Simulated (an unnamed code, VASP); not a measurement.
**TiO2: VASP beside the unnamed code**

Wanted: the spread between two codes on one cell, functional and k mesh. Of the first pair: The structure shown is the start of the unnamed-code relaxation below; VASP solves that cell, so the two are compared at the walk's first step.

Calculated with the unnamed code; plane waves, with VASP 6.6.1 beside it; PBE.

### 1. The structure

The cell holds 3 atoms: 1 Ti and 2 O. Cell: a = 2.775 Å, b = 2.775 Å, c = 28.346 Å, α = 90.0°, β = 90.0°, γ = 60.0°. Vacuum lies along c. The height across the vacuum is the one that the program set for its solve, not the one typed.

### 2. The unnamed code: relaxation, PBE

The unnamed code runs on its default PAW (the set named soft_2) files.

The two programs are compared at the cell with which this relaxation starts, whose forces are those of its first step.

File input.yaml:

```yaml
crystal:
  lattice:
    - [2.77477585, 0.0, 0.0]
    - [1.3874938, 2.40296524, 0.0]
    - [0.0, 0.0, 18.80506101]
  atoms:
    - { symbol: Ti, position: [0.0, 0.0, 0.50006882] }
    - { symbol: O, position: [0.33278501, 0.33278501, 0.56043207] }
    - { symbol: O, position: [0.66604039, 0.66604039, 0.43956793] }
  periodic: [true, true, false]
kpoints:
  mp_grid: { grid: [11, 11, 1] }
scf:
  occupations: { method: fermi_dirac, width: 0.05 }
hamiltonian:
  xc: pbe
  pseudopotentials: { kind: paw }
output:
  forces: true
  stress: true
relax:
  f_tol: 0.02
  max_steps: 50
  cell: {}
```

Launch:

```sh
$ dft run input.yaml --threads 4 --pin off --max-ram 8192MiB --backend cpu --events-out ev --progress --plain --runs-dir out
```

Numbers of over 12 decimals in the logs are rounded to 6 here.

Output:

```text
Warning: crystal.periodic: the lattice vector that does not repeat stood 0.000° off the slab's normal, 18.805 Å along it as the deck builds it. The run solves the slab on a vector along the normal, 28.346 Å long, with every atom where it was (on the deck's vector they left 16.53 Å outside them, and the widest stretch free of ions among them is 1.14 Å). A fractional position that the run reports is one of the run's ce [...]
crystal.periodic: the lattice vector that does not repeat stood 0.000° off the slab's normal, 18.805 Å along it as the deck builds it. The run solves the slab on a vector along the normal, 28.346 Å long, with every atom where it was (on the deck's vector they left 16.53 Å outside them, and the widest stretch free of ions among them is 1.14 Å). A fractional position that the run reports is one of the run's cell, which [...]
Engine: dft, x86_64-unknown-linux-gnu
Pseudopotentials: kind: paw
Pseudopotential: Ti, paw, valence charge 12, recommended cutoff 420 eV (normal), Ti.paw
Pseudopotential: O, paw, valence charge 6, recommended cutoff 420 eV (normal), O.paw
Functional definition: PBE
  parameter kappa = 0.804
  parameter beta = 0.066725
  exchange = pbe_x(kappa = kappa, mu = beta*pi^2/3)
  correlation = pbe_c(beta = beta)
Crystal: 3 atoms, lattice volume = 189.000 Å³
Basis set: ecut = 420 eV, 3707 PW (Γ), exchange–correlation on 40×40×384 points (8 copies of the dense FFT grid, shifted against one another)
Bands: 16, of which v1, the nominal top of the filled ones, is band 12 counted from 1 (11 counted from 0)
Symmetry: 2 space group operations
Space group: Cm (ITA 8), of the structure as read, at distance tolerance 5.7e-5 Å
k-points: 36 of 121 (time reversal used)
Non-local potential: Ti, projectors of the file, l = 0: 3, l = 1: 2, l = 2: 3, l = 3: 1
Non-local potential: O, projectors of the file, l = 0: 2, l = 1: 2, l = 2: 1
PAW form: soft (Blöchl's): semilocal exchange-correlation on the pseudo side does not see the compensation charge
PAW one-centre angular grid: Ti, 590 points (default); XC on 64 Gauss nodes
PAW one-centre angular grid: O, 110 points (default); XC on 64 Gauss nodes
Initial density: superposition of atomic densities (neutral atoms: chi_scale 0, normalization atom), corrected by the library's trained network
Initial wavefunctions: pseudopotential atomic-orbital guess
Functional: x = pbe(κ = 0.804, μ = 0.219515), c = pbe(β = 0.066725)
SCF iter   1: F=—  HF=-3637.588361 eV  |F-HF|=—  |Δ(HF+E_count)|=         —  Δρ=3.88e-3  dr2=3.15e-2  ethr=1.77e-3  ⟨swp⟩=11.9  Hψ=5086  notcnv=0
preconditioner: auto → none  [insulator: Δε(μ)=2.017 eV  Ē_g=10.181 eV  σ=0.050 eV  W_gap=1.00  n_scr=16 (ndim 8)  ℏωp=10.8 eV  f_vac=0.815  D(μ)=0.00/eV (n_scr^D=0)  ε∞_Penn≈2.1]
[...]
basis re-selected at this cell: Δ(F+E_penalty+E_count) = -5.310e-2 eV, ΔP = +1.297 N/m vs the last step (what re-selecting the basis moved, of the pressure what is left beyond the Pulay correction that the steps carried, after the strain that the cell walked since its last selection, with what the two solves' SCF thresholds leave and, on support functions, any second-order correction that the steps lacked; it is no m [...]
Crystal: 3 atoms, lattice volume = 219.010 Å³
Basis set: ecut = 420 eV, 4175 PW (Γ), exchange–correlation on 40×40×384 points (8 copies of the dense FFT grid, shifted against one another)
iter 1 solved again at ethr=5.73e-6 eV; its pass at ethr=3.10e-3 eV (dr2=1.37e-3 eV) is discarded
SCF iter   1: F=—  HF=-3638.316871 eV  |F-HF|=—  |Δ(HF+E_count)|=         —  Δρ=7.95e-4  dr2=1.56e-3  ethr=5.73e-6  ⟨swp⟩=3.0  Hψ=5792  notcnv=0
preconditioner: auto → none  [insulator: Δε(μ)=2.703 eV  Ē_g=9.931 eV  σ=0.050 eV  W_gap=1.00  n_scr=16 (ndim 8)  ℏωp=10.0 eV  f_vac=0.823  D(μ)=0.00/eV (n_scr^D=0)  ε∞_Penn≈2.0]
SCF iter   2: F=—  HF=-3638.317263 eV  |F-HF|=—  |Δ(HF+E_count)|=   3.93e-4  Δρ=1.29e-3  dr2=3.83e-3  ethr=5.73e-6  ⟨swp⟩=2.8  Hψ=1220  notcnv=0  recentre
SCF iter   3: F=—  HF=-3638.316613 eV  |F-HF|=—  |Δ(HF+E_count)|=   6.50e-4  Δρ=2.28e-4  dr2=1.08e-4  ethr=5.73e-6  ⟨swp⟩=3.3  Hψ=1233  notcnv=0
SCF iter   4: F=—  HF=-3638.316656 eV  |F-HF|=—  |Δ(HF+E_count)|=   4.23e-5  Δρ=6.84e-5  dr2=4.80e-6  ethr=4.52e-7  ⟨swp⟩=2.7  Hψ=1141  notcnv=0
SCF iter   5: F=—  HF=-3638.316655 eV  |F-HF|=—  |Δ(HF+E_count)|=   8.39e-7  Δρ=4.74e-5  dr2=7.18e-6  ethr=2.00e-8  ⟨swp⟩=3.6  Hψ=1302  notcnv=0
SCF iter   6: F=—  HF=-3638.316657 eV  |F-HF|=—  |Δ(HF+E_count)|=   2.37e-6  Δρ=7.65e-5  dr2=2.84e-5  ethr=2.00e-8  ⟨swp⟩=3.4  Hψ=1234  notcnv=0  recentre
SCF iter   7: F=—  HF=-3638.316654 eV  |F-HF|=—  |Δ(HF+E_count)|=   3.47e-6  Δρ=2.13e-5  dr2=1.54e-6  ethr=2.00e-8  ⟨swp⟩=2.8  Hψ=932  notcnv=0
SCF iter   8: F=-3638.316653 eV  HF=-3638.316653 eV  |F-HF|=5.60e-8  |Δ(HF+E_count)|=   2.62e-7  Δρ=4.18e-6  dr2=6.05e-8  ethr=1.25e-9  ⟨swp⟩=5.4  Hψ=3169  notcnv=0
SCF 7 converged in 8 iterations: F = -3638.316653 eV  dr2 = 6.05e-8
relax step   7: F+E_penalty+E_count = -3638.31665343 eV  Δ(F+E_penalty+E_count) = -2.105e-3 eV  max|allowed force component| = 2.209e-3 eV/Å  Δτ_max = 0.0071 Å  P = +0.160 N/m  Ω = 219.010 Å³  energy of the carried Pulay correction = -1.707e-3 eV  fix = [c, alpha, beta]  reactions: c +0.000 N/m; alpha +0.000, beta +0.000 N/m/rad  (8 SCF iters, dr2 threshold 3.00e-7 eV, accepted)
[...]
relax step   8: F+E_penalty+E_count = -3638.31645874 eV  Δ(F+E_penalty+E_count) = +1.947e-4 eV  max|allowed force component| = 2.642e-3 eV/Å  Δτ_max = 0.0010 Å  P = -0.008 N/m  Ω = 219.346 Å³  energy of the carried Pulay correction = -1.959e-3 eV  fix = [c, alpha, beta]  reactions: c -0.000 N/m; alpha -0.000, beta -0.000 N/m/rad  (6 SCF iters, dr2 threshold 4.26e-8 eV, accepted)
[...]
relax step   9: F+E_penalty+E_count = -3638.31844958 eV  Δ(F+E_penalty+E_count) = -1.991e-3 eV  max|allowed force component| = 2.551e-3 eV/Å  Δτ_max = 0.0000 Å  P = +0.009 N/m  Ω = 219.346 Å³  fix = [c, alpha, beta]  reactions: c +0.000 N/m; alpha +0.000, beta +0.000 N/m/rad  stress off target by 8.83e-3 N/m on what of the cell is left free  SCF on the basis re-selected at this cell (its energy is not comparable with the rows above)  (9 SCF iters)
basis re-selected at this cell: Δ(F+E_penalty+E_count) = -1.991e-3 eV, ΔP = +0.017 N/m vs the last step (what re-selecting the basis moved, of the pressure what is left beyond the Pulay correction that the steps carried, after the strain that the cell walked since its last selection, with what the two solves' SCF thresholds leave and, on support functions, any second-order correction that the steps lacked; it is no m [...]
SCF converged after 9 iterations
Free energy (F): -3638.318450 eV
Harris-Foulkes:  -3638.318450 eV  (|F-HF|=1.13e-9)
Internal energy: -3638.318450 eV  (E = F + TS)
E sigma→0 (E₀):  -3638.318450 eV
Fermi energy:    -6.896014 eV
--- Per-component energies (eV) ---
  E_band       = -598.001094
  E_kinetic    = 622.115703
  E_local      = -42851.436983  (includes V_loc(G=0)·N_el)
  E_nonlocal   = 98.329942
  E_hartree    = 21041.093723
  E_xc         = -246.083627
  E_vxc        = -311.592668  (∫ρ·V_xc dr)
  E_paw        = -1360.704301  (= ΣΔE_a)
  E_vpaw       = -237.609673  (= ΣTr[D̂ρ^β])
  E_aug_tail   = 0.005132  (compensation charges beyond the density's cutoff)
  E_ewald      = 19058.361962
  E_smearing   = -0.000000  (= −TS)
  E_closure    = -0.000000  (closes the sum)
  Σ components = -3638.318450   (vs F -3638.318450, Δ=0.00e0)
--- Forces (eV/Å), atoms counted from 1 ---
  atom   1  Ti    -0.00024717    -0.00014270    -0.00089769
  atom   2  O     -0.00005958    -0.00003439    -0.00165266
  atom   3  O      0.00030671     0.00017707     0.00255129
  max |Σ_I F_I| component: 9.41e-7 eV/Å
--- 2D stress c σ (N/m, compression-positive) ---
        0.008786      -0.000025       0.000000
       -0.000025       0.008815       0.000000
        0.000000       0.000000       0.000000
  P = ½ c Tr σ = 0.0088 N/m
--- Relaxed structure (7 steps of the walk, 7 accepted, 2 SCFs on fresh bases) ---
  F+E_penalty+E_count = -3638.31844958 eV   max|allowed force component| = 2.551e-3 eV/Å   (the final SCF, on the basis selected at the relaxed cell)
  cell:  # Å, volume = 219.3455 Å³
    - [2.989202, -6.665181099736712e-5, 0]
    - [1.494657, 2.588692, 0]
    - [0, 0, 28.345715]
  atoms:
    - { symbol: Ti, position: [-0.000350987, -0.000350987, 0.331725] }
    - { symbol: O, position: [0.332925, 0.332925, 0.365769] }
    - { symbol: O, position: [0.666252, 0.666252, 0.297679] }
```

Run time: 17 s. Hardware: 4 threads of Intel Xeon Platinum 8488C (Sapphire Rapids), shared host; peak memory 0.58 GiB.

In the SCF lines HF is the Harris–Foulkes energy and dr2 the Hartree energy of the density residual, in eV; the loop may stop once dr2 is under the threshold and the program's other checks hold. Hψ counts applications of the Hamiltonian.

### 3. VASP: single point, PBE, start cell, pair 1

The same cell, functional, mesh and smearing now go to VASP, with its own data sets.

Lines of VASP's logs that name or quote its potential files are left out.

File INCAR:

```
SYSTEM = TiO2
PREC = Accurate
ENCUT = 520
EDIFF = 1E-06
NELM = 120
ISMEAR = -1
SIGMA = 0.05
LREAL = .FALSE.
ALGO = Normal
GGA = PE
NBANDS = 18
LASPH = .TRUE.
LORBIT = 11
LWAVE = .FALSE.
LCHARG = .FALSE.
ISIF = 2
LDIPOL = .TRUE.
IDIPOL = 3
DIPOL = 0.5 0.5 0.332
LVHAR = .TRUE.
GGA_COMPAT = .FALSE.
EFERMI = MIDGAP
NELMDL = -8
KPAR = 2
```

File POSCAR:

```
TiO2
1.0
    2.7747760000      0.0000000000      0.0000000000
    1.3874940000      2.4029650000      0.0000000000
    0.0000000000      0.0000000000     28.3457150000
Ti O
1 2
Direct
    0.0000000000      0.0000000000      0.3317547291
    0.3327849312      0.3327851217      0.3718007819
    0.6660403608      0.6660404958      0.2916173397
```

File KPOINTS:

```
Automatic mesh
0
Gamma
11 11 1
0 0 0
```

The projector-augmented-wave data sets are Ti_sv and O (PBE family, release 64).

Launch:

```sh
$ mpirun -np 2 vasp_std
```

Output:

```text
[banner, memory and clock lines left out]
running    2 mpi-ranks, on    1 nodes
 distrk:  each k-point on    1 cores,    2 groups
 distr:  one band on    1 cores,    1 groups

 POSCAR found type information on POSCAR TiO
 POSCAR found :  2 types and       3 ions
 LDA part: xc-table for (Slater+PW92), standard interpolation
 POSCAR, INCAR and KPOINTS ok, starting setup
 FFT: planning ... GRIDC
 FFT: planning ... GRID_SOFT
 FFT: planning ... GRID
 WAVECAR not read
 entering main loop
       N       E                     dE             d eps       ncg     rms          rms(c)
DAV:   1     0.233000636512E+03    0.23300E+03   -0.12152E+04  1592   0.109E+03
DAV:   2    -0.580048797565E-02   -0.23301E+03   -0.22577E+03  1818   0.306E+02
DAV:   3    -0.317474381064E+02   -0.31742E+02   -0.31639E+02  1986   0.118E+02
DAV:   4    -0.329222715416E+02   -0.11748E+01   -0.11734E+01  1824   0.210E+01
DAV:   5    -0.329757629993E+02   -0.53491E-01   -0.53482E-01  1936   0.363E+00
DAV:   6    -0.329767731683E+02   -0.10102E-02   -0.10101E-02  1848   0.458E-01
DAV:   7    -0.329767980441E+02   -0.24876E-04   -0.24876E-04  1972   0.677E-02
DAV:   8    -0.329767982670E+02   -0.22295E-06   -0.22293E-06  1736   0.691E-03    0.225E+01
DAV:   9    -0.271928111544E+02    0.57840E+01   -0.52320E+01  1706   0.810E+01    0.120E+01
DAV:  10    -0.262186137363E+02    0.97420E+00   -0.20512E+01  1666   0.442E+01    0.878E+00
DAV:  11    -0.260025307394E+02    0.21608E+00   -0.51143E+00  1426   0.281E+01    0.499E+00
DAV:  12    -0.257592740532E+02    0.24326E+00   -0.10552E+00  1436   0.114E+01    0.943E-01
DAV:  13    -0.257648867434E+02   -0.56127E-02   -0.33387E-02  1568   0.177E+00    0.112E+00
DAV:  14    -0.257539951817E+02    0.10892E-01   -0.38409E-02  1568   0.252E+00    0.160E-01
[...]
DAV:  21    -0.257541268465E+02   -0.64237E-04   -0.30943E-06  1480   0.114E-02    0.208E-03
DAV:  22    -0.257542071645E+02   -0.80318E-04   -0.51911E-06  1480   0.957E-03    0.150E-03
DAV:  23    -0.257542390392E+02   -0.31875E-04   -0.14301E-06  1448   0.640E-03    0.106E-03
DAV:  24    -0.257542560396E+02   -0.17000E-04   -0.80737E-07  1376   0.450E-03    0.705E-04
DAV:  25    -0.257542632946E+02   -0.72549E-05   -0.20308E-07  1192   0.261E-03    0.356E-04
DAV:  26    -0.257542672322E+02   -0.39377E-05   -0.97417E-08  1174   0.225E-03    0.620E-04
DAV:  27    -0.257542684369E+02   -0.12046E-05   -0.24264E-08  1080   0.170E-03    0.208E-04
DAV:  28    -0.257542687956E+02   -0.35875E-06   -0.55702E-09   856   0.629E-04
   1 F= -.25754269E+02 E0= -.25754269E+02  d E =-.109269E-09
```

(Continued in part 2 of 2.)

[Lines on the potential files, build, host, timing and source positions are cut from VASP's logs without a mark.]

[Logs are printed without paths, hosts, clocks, repeated set-up lines and the standing remarks that a program may print on its own settings, such as how far it seeks lower states.]

[Hosts, paths, dates, database ids (printed as entryN), source tags and the programs' standing remarks are cut or masked in the printed files.]

[VASP runs that did not converge can be left out without a line of their own.]
